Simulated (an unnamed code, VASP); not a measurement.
# P in two plane-wave programs, part 2 of 2

Aim: how closely do two programs agree when they are given the same cell, functional and k mesh? The cell is taken from a series of runs on this material, whose earlier steps may have relaxed, scaled, displaced or heated it; both programs get it as it stands.

VASP 6.6.1 and the unnamed code.

So far: The starting structure; the unnamed code: zone-centre phonons, PBE with D3(BJ).

### Step 3. VASP: zone-centre phonons, PBE with D3(BJ)

Level of this step: PBE with D3(BJ); plane waves and PAW (P) (VASP).

The same cell, functional, mesh and smearing now go to VASP, with its own data sets.

Lines of VASP's logs that name or quote its potential files are left out.

Contents of INCAR:

```
SYSTEM = P
PREC = Accurate
ENCUT = 500
EDIFF = 1E-08
NELM = 120
ISMEAR = 1
SIGMA = 0.2
LREAL = .FALSE.
ALGO = Normal
GGA = PE
IVDW = 12
NBANDS = 16
LORBIT = 11
LWAVE = .FALSE.
LCHARG = .FALSE.
ISIF = 2
IBRION = 6
NFREE = 2
POTIM = 0.015
NSW = 1
LASPH = .TRUE.
GGA_COMPAT = .FALSE.
KPAR = 2
```

Contents of POSCAR:

```
P
1.0
    1.6944025197     -5.2002556994      0.0000000000
    1.6944025197      5.2002556994      0.0000000000
    0.0000000000      0.0000000000      4.0812042146
P
4
Direct
    0.8952826619      0.1047173381      0.0696704293
    0.6047173381      0.3952826619      0.5696704293
    0.1047173381      0.8952826619      0.9303295707
    0.3952826619      0.6047173381      0.4303295707
```

Contents of KPOINTS:

```
Automatic mesh
0
Gamma
16 16 12
0 0 0
```

PAW data sets: P (PBE family, release 64).

Launch:

```bash
> mpirun -np 2 vasp_std
```

Numbers of over 12 decimals in the logs are rounded to 6 here.

Log:

```text
[banner, memory and clock lines left out]
running    2 mpi-ranks, on    1 nodes
 distrk:  each k-point on    1 cores,    2 groups
 distr:  one band on    1 cores,    1 groups

 POSCAR found type information on POSCAR P
 POSCAR found :  1 types and       4 ions
 LDA part: xc-table for (Slater+PW92), standard interpolation
 POSCAR, INCAR and KPOINTS ok, starting setup
 FFT: planning ... GRIDC
 FFT: planning ... GRID_SOFT
 FFT: planning ... GRID
 WAVECAR not read
 entering main loop
       N       E                     dE             d eps       ncg     rms          rms(c)
DAV:   1     0.557906533613E+02    0.55791E+02   -0.83089E+03 16352   0.104E+03
DAV:   2    -0.183783533258E+02   -0.74169E+02   -0.71643E+02 22208   0.158E+02
DAV:   3    -0.214762469197E+02   -0.30979E+01   -0.30823E+01 22440   0.346E+01
DAV:   4    -0.215065834347E+02   -0.30337E-01   -0.30328E-01 20224   0.410E+00
DAV:   5    -0.215071281522E+02   -0.54472E-03   -0.54469E-03 22504   0.508E-01    0.101E+01
DAV:   6    -0.214213575713E+02    0.85771E-01   -0.47870E-02 19208   0.128E+00    0.597E+00
DAV:   7    -0.213843163277E+02    0.37041E-01   -0.82372E-02 21408   0.171E+00    0.258E-01
DAV:   8    -0.213843071284E+02    0.91993E-05   -0.77735E-03 19000   0.565E-01    0.142E-01
DAV:   9    -0.213843616569E+02   -0.54528E-04   -0.46344E-04 22600   0.136E-01    0.678E-02
DAV:  10    -0.213843772598E+02   -0.15603E-04   -0.57256E-05 20696   0.442E-02    0.248E-02
DAV:  11    -0.213843855572E+02   -0.82974E-05   -0.11970E-05 19928   0.258E-02    0.720E-03
DAV:  12    -0.213843860487E+02   -0.49151E-06   -0.65523E-07 21192   0.555E-03    0.281E-03
DAV:  13    -0.213843860164E+02    0.32317E-07   -0.81230E-08 20544   0.198E-03    0.920E-04
DAV:  14    -0.213843860416E+02   -0.25213E-07   -0.85563E-09 12072   0.594E-04    0.303E-04
DAV:  15    -0.213843860484E+02   -0.67646E-08   -0.20156E-09  9832   0.333E-04
   1 F= -.22946112E+02 E0= -.22946535E+02  d E =0.126963E-02
[...]
2 F= -.22944982E+02 E0= -.22945406E+02  d E =0.127099E-02
[...]
3 F= -.22944982E+02 E0= -.22945406E+02  d E =0.127099E-02
[...]
4 F= -.22944500E+02 E0= -.22944924E+02  d E =0.127082E-02
[...]
5 F= -.22945807E+02 E0= -.22946233E+02  d E =0.127693E-02
[...]
6 F= -.22945355E+02 E0= -.22945784E+02  d E =0.128636E-02
 Finite differences progress:
  Degree of freedom:   3/  3
  Displacement:        1/  2
  Total:               5/  6
 bond charge predicted
       N       E                     dE             d eps       ncg     rms          rms(c)
DAV:   1    -0.213809163130E+02    0.27229E-02   -0.34970E-01 26944   0.322E+00    0.334E-01
DAV:   2    -0.213824567435E+02   -0.15404E-02   -0.17623E-02 37752   0.837E-01    0.887E-02
DAV:   3    -0.213824198413E+02    0.36902E-04   -0.28666E-04 31824   0.116E-01    0.532E-02
DAV:   4    -0.213824151893E+02    0.46520E-05   -0.57418E-05 36360   0.456E-02    0.269E-02
DAV:   5    -0.213824159115E+02   -0.72214E-06   -0.62207E-06 33328   0.156E-02    0.127E-02
DAV:   6    -0.213824158170E+02    0.94479E-07   -0.88893E-07 34664   0.562E-03    0.348E-03
DAV:   7    -0.213824158801E+02   -0.63109E-07   -0.20140E-07 35392   0.250E-03    0.712E-04
DAV:   8    -0.213824158923E+02   -0.12211E-07   -0.11205E-08 17976   0.681E-04    0.348E-04
DAV:   9    -0.213824159002E+02   -0.79406E-08   -0.25686E-09 15816   0.331E-04
   7 F= -.22944145E+02 E0= -.22944561E+02  d E =0.125002E-02
 Finite differences progress:
  Degree of freedom:   3/  3
  Displacement:        2/  2
  Total:               6/  6
```

OUTCAR, selected parts (step 3):

```text
ion  position               nearest neighbor table
   1  0.895  0.105  0.070-   4 2.24   4 2.24   3 2.25
   2  0.605  0.395  0.570-   3 2.24   3 2.24   4 2.25
   3  0.105  0.895  0.930-   2 2.24   2 2.24   1 2.25
   4  0.395  0.605  0.430-   1 2.24   1 2.24   2 2.25

  LATTYP: Found a base centered orthorhombic cell.
 ALAT       =     3.3888050394
 B/A-ratio  =     3.0690793002
 C/A-ratio  =     1.2043195661

 Subroutine GETGRP returns: Found  8 space group operations
 (whereof  4 operations were pure point group operations)

The static configuration has the point symmetry C_2h.
 The point group associated with its full space group is D_2h.

 Found    511 irreducible k-points:

   k-points           NKPTS =    511   k-points in BZ     NKDIM =    511   number of bands    NBANDS=     16

   dimension x,y,z NGX =    40 NGY =   40 NGZ =   30
   dimension x,y,z NGXF=    80 NGYF=   80 NGZF=   60

   ENCUT  =  500.0 eV  36.75 Ry    6.06 a.u.   9.97  9.97  7.44*2*pi/ulx,y,z

   NELECT =      20.0000    total number of electrons

 k-points in reciprocal lattice and weights: Automatic mesh
   0.00000000  0.00000000  0.00000000       0.000
   0.06250000  0.00000000  0.00000000       0.001
   0.12500000  0.00000000  0.00000000       0.001
   0.18750000  0.00000000  0.00000000       0.001
   0.25000000  0.00000000  0.00000000       0.001
   0.31250000  0.00000000  0.00000000       0.001
   0.37500000  0.00000000  0.00000000       0.001
   0.43750000  0.00000000  0.00000000       0.001
   0.50000000  0.00000000  0.00000000       0.001
[...]
15      12.3745      0.00000
    ...

 k-point     3 :       0.1250    0.0000    0.0000
  band No.  band energies     occupation
    ...
      6       2.3003      2.00000
      7       2.3341      2.00000
      8       4.4500      2.00000
      9       4.5234      2.00000
     10       6.2003      2.00000
     11       8.6653     -0.00000
     12       9.3361     -0.00000
     13       9.7500     -0.00000
     14      10.0596     -0.00000
     15      11.6147      0.00000
    ...

 k-point     4 :       0.1875    0.0000    0.0000
  band No.  band energies     occupation
    ...
      6       2.0272      2.00000
      7       2.5104      2.00000
      8       4.4943      2.00000
      9       4.6126      2.00000
     10       6.2144      2.00000
     11       8.7605     -0.00000
     12       9.1467     -0.00000
     13      10.2056     -0.00000
     14      10.4229     -0.00000
     15      11.0452     -0.00000
    ...

 k-point     5 :       0.2500    0.0000    0.0000
  band No.  band energies     occupation
    ...
      6       1.9042      2.00000
      7       2.7903      2.00000
      8       4.5428      2.00000
      9       4.7069      2.00000
     10       6.0696      2.00000
     11       8.2559     -0.00000
     12       9.2254     -0.00000
     13       9.5277     -0.00000
     14      10.3443     -0.00000
     15      10.7164     -0.00000
    ...

 Edisp (eV)   -1.56173

  Total      -1.40352    -0.84173    -0.31621     0.00000     0.07721     0.00000
  in kB     -31.26570   -18.75094    -7.04404     0.00000     1.71996     0.00000
  external pressure =      -19.02 kB  Pullay stress =        0.00 kB

  energy-cutoff  :      500.00
  volume of cell :       71.92
      direct lattice vectors                 reciprocal lattice vectors
     1.694402520 -5.200255699  0.000000000     0.295089268 -0.096149118  0.000000000
     1.694402520  5.200255699  0.000000000     0.295089268  0.096149118  0.000000000
     0.000000000  0.000000000  4.081204215     0.000000000  0.000000000  0.245025720

 POSITION                                       TOTAL-FORCE (eV/Angst)
 -----------------------------------------------------------------------------------
      1.69440     -4.11114      0.26934         0.000000     -0.038876      0.219911
      1.69440     -1.08911      2.32494         0.000000      0.032457      0.012005
      1.69440      4.11114      3.79686         0.000000      0.039115     -0.050998
      1.69440      1.08911      1.75626         0.000000     -0.032696     -0.180918
 -----------------------------------------------------------------------------------
    total drift:                                0.000000      0.000012     -0.000094

  FREE ENERGIE OF THE ION-ELECTRON SYSTEM (eV)
  ---------------------------------------------------
  free  energy   TOTEN  =       -22.9441445873 eV

  energy  without entropy=      -22.9453946117  energy(sigma->0) =      -22.94456126

 Eigenvectors and eigenvalues of the dynamical matrix
 ----------------------------------------------------

   1 f  =   13.420458 THz    84.323226 2PiTHz  447.658302 cm-1    55.502531 meV
             X         Y         Z           dx          dy          dz
      1.694403 -4.111142  0.284339    -0.000000   -0.000019    0.500000
      1.694403 -1.089114  2.324941    -0.000000   -0.000019   -0.500000
      1.694403  4.111142  3.796865     0.000000   -0.000019    0.500000
      1.694403  1.089114  1.756263     0.000000   -0.000019   -0.500000

   2 f  =   12.974220 THz    81.519426 2PiTHz  432.773384 cm-1    53.657037 meV
             X         Y         Z           dx          dy          dz
      1.694403 -4.111142  0.284339     0.000000    0.193228    0.461154
      1.694403 -1.089114  2.324941     0.000000   -0.193228    0.461154
      1.694403  4.111142  3.796865    -0.000000   -0.193228   -0.461154
      1.694403  1.089114  1.756263    -0.000000    0.193228   -0.461154

   3 f  =   11.989887 THz    75.334681 2PiTHz  399.939575 cm-1    49.586165 meV
             X         Y         Z           dx          dy          dz
      1.694403 -4.111142  0.284339     0.500000   -0.000000    0.000000
      1.694403 -1.089114  2.324941     0.500000   -0.000000   -0.000000
      1.694403  4.111142  3.796865    -0.500000    0.000000    0.000000
      1.694403  1.089114  1.756263    -0.500000    0.000000    0.000000

   4 f  =   11.946366 THz    75.061231 2PiTHz  398.487873 cm-1    49.406177 meV
             X         Y         Z           dx          dy          dz
      1.694403 -4.111142  0.284339     0.500000   -0.000000    0.000000
      1.694403 -1.089114  2.324941    -0.500000   -0.000000   -0.000000
      1.694403  4.111142  3.796865     0.500000    0.000000    0.000000
      1.694403  1.089114  1.756263    -0.500000    0.000000    0.000000

   5 f  =   11.886527 THz    74.685255 2PiTHz  396.491879 cm-1    49.158706 meV
             X         Y         Z           dx          dy          dz
      1.694403 -4.111142  0.284339     0.000000    0.498873   -0.033548
      1.694403 -1.089114  2.324941    -0.000000    0.498873    0.033548
      1.694403  4.111142  3.796865     0.000000   -0.498873    0.033548
      1.694403  1.089114  1.756263    -0.000000   -0.498873   -0.033548

   6 f  =   10.811625 THz    67.931443 2PiTHz  360.636990 cm-1    44.713268 meV
             X         Y         Z           dx          dy          dz
      1.694403 -4.111142  0.284339    -0.000000   -0.461154    0.193228
      1.694403 -1.089114  2.324941     0.000000    0.461154    0.193228
      1.694403  4.111142  3.796865    -0.000000    0.461154   -0.193228
      1.694403  1.089114  1.756263     0.000000   -0.461154   -0.193228

   7 f  =    6.376801 THz    40.066623 2PiTHz  212.707188 cm-1    26.372318 meV
             X         Y         Z           dx          dy          dz
      1.694403 -4.111142  0.284339    -0.000000    0.033548    0.498873
      1.694403 -1.089114  2.324941     0.000000    0.033548   -0.498873
      1.694403  4.111142  3.796865     0.000000   -0.033548   -0.498873
      1.694403  1.089114  1.756263    -0.000000   -0.033548    0.498873

   8 f  =    5.523131 THz    34.702856 2PiTHz  184.231822 cm-1    22.841824 meV
             X         Y         Z           dx          dy          dz
      1.694403 -4.111142  0.284339    -0.500000   -0.000000   -0.000000
      1.694403 -1.089114  2.324941     0.500000   -0.000000    0.000000
      1.694403  4.111142  3.796865     0.500000   -0.000000    0.000000
      1.694403  1.089114  1.756263    -0.500000   -0.000000   -0.000000

   9 f  =    1.856629 THz    11.665543 2PiTHz   61.930470 cm-1     7.678396 meV
             X         Y         Z           dx          dy          dz
      1.694403 -4.111142  0.284339     0.000000   -0.500000    0.000279
      1.694403 -1.089114  2.324941     0.000000    0.500000    0.000279
      1.694403  4.111142  3.796865     0.000000   -0.500000    0.000279
      1.694403  1.089114  1.756263     0.000000    0.500000    0.000279

  10 f  =    0.000000 THz     0.000001 2PiTHz    0.000003 cm-1     0.000000 meV
             X         Y         Z           dx          dy          dz
      1.694403 -4.111142  0.284339     0.500000    0.000000    0.000000
      1.694403 -1.089114  2.324941     0.500000    0.000000    0.000000
      1.694403  4.111142  3.796865     0.500000    0.000000    0.000000
      1.694403  1.089114  1.756263     0.500000    0.000000    0.000000

  11 f/i=    0.000517 THz     0.003248 2PiTHz    0.017241 cm-1     0.002138 meV
             X         Y         Z           dx          dy          dz
      1.694403 -4.111142  0.284339     0.000000   -0.500000   -0.000019
      1.694403 -1.089114  2.324941     0.000000   -0.500000    0.000019
      1.694403  4.111142  3.796865     0.000000   -0.500000   -0.000019
      1.694403  1.089114  1.756263     0.000000   -0.500000    0.000019

  12 f/i=    0.001037 THz     0.006515 2PiTHz    0.034588 cm-1     0.004288 meV
             X         Y         Z           dx          dy          dz
      1.694403 -4.111142  0.284339     0.000000   -0.000279   -0.500000
      1.694403 -1.089114  2.324941     0.000000    0.000279   -0.500000
      1.694403  4.111142  3.796865     0.000000   -0.000279   -0.500000
      1.694403  1.089114  1.756263     0.000000    0.000279   -0.500000

 ELASTIC MODULI CONTR FROM IONIC RELAXATION (kBar)
 Direction    XX          YY          ZZ          XY          YZ          ZX
 --------------------------------------------------------------------------------
 XX         -90.5723   -201.4984   -255.7227     -0.0000      0.0000     -0.0000
 YY        -201.4984  -1362.4684   -234.1143     -0.0000      0.0000     -0.0000
 ZZ        -255.7227   -234.1143   -844.6208     -0.0000      0.0000     -0.0000
 XY          -0.0000     -0.0000     -0.0000   -422.5895     -0.0000      0.0000
 YZ           0.0000      0.0000     -0.0000     -0.0000   -453.1002      0.0000
 ZX          -0.0000     -0.0000     -0.0000      0.0000      0.0000   -456.1715
 --------------------------------------------------------------------------------

 total charge
# of ion       s       p       d       tot
------------------------------------------
    1        1.087   1.362   0.000   2.449
    2        1.087   1.362   0.000   2.449
    3        1.087   1.362   0.000   2.449
    4        1.087   1.362   0.000   2.449
--------------------------------------------------
tot          4.350   5.448   0.000   9.798

[... 1 further part left out ...]
```

The last energy, forces, stress and levels in OUTCAR belong to the last displaced cell, not to the cell of POSCAR.

Levels, forces or a CONTCAR printed for this step are those of its last displaced cell, not of the structure at rest.

### Step 4. Comparison

Known differences besides the potentials themselves: the cutoff is 420 eV in the unnamed code and 500 eV in VASP; the unnamed code takes the dispersion share of the force constants at frozen C6 weights, VASP differentiates the full forces; VASP uses finite displacements, the unnamed code perturbation theory. Total energies have different zeros and are not compared.

The two programs side by side:

| quantity | unnamed code | VASP | difference |
| --- | --- | --- | --- |
| optical mode 1 (cm⁻¹) | 58.4 | 61.9 | -5.68 % |
| optical mode 2 (cm⁻¹) | 182.9 | 184.2 | -0.73 % |
| optical mode 3 (cm⁻¹) | 212.1 | 212.7 | -0.31 % |
| optical mode 4 (cm⁻¹) | 361.9 | 360.6 | +0.34 % |
| optical mode 5 (cm⁻¹) | 396.5 | 396.5 | +0.00 % |
| optical mode 6 (cm⁻¹) | 400.4 | 398.5 | +0.48 % |
| optical mode 7 (cm⁻¹) | 401.4 | 399.9 | +0.38 % |
| optical mode 8 (cm⁻¹) | 434.6 | 432.8 | +0.43 % |
| optical mode 9 (cm⁻¹) | 448.6 | 447.7 | +0.21 % |

Modes are paired by rising frequency, not by their patterns, so a pair may set unlike modes beside each other; they are those without the splitting of longitudinal modes.

### Step 5. Outcome

```json
{
  "r.m.s. difference of the optical zone-centre modes, each program's sorted by frequency (zone-centre phonons, PBE with D3(BJ))": "1.7 cm⁻¹",
  "difference in optical mode 1 (zone-centre phonons, PBE with D3(BJ))": "-5.7 %"
}
```

What this shows: The r.m.s. difference of the optical zone-centre modes, each program's sorted by frequency is 1.7 cm⁻¹ (zone-centre phonons, PBE with D3(BJ)). Among the rows given in per cent, the largest difference of the zone-centre phonons, PBE with D3(BJ) pair is in optical mode 1, -5.7 %. How closely two codes agree says nothing of how well the functional describes the real material.

[Lines on the potential files, build, host, timing and source positions are cut from VASP's logs without a mark.]

[Logs are printed without paths, hosts, clocks, repeated set-up lines and the standing remarks that a program may print on its own settings, such as how far it seeks lower states.]

[Hosts, paths, dates, database ids (printed as entryN), source tags and the programs' standing remarks are cut or masked in the printed files.]

[VASP runs that did not converge can be left out without a line of their own.]
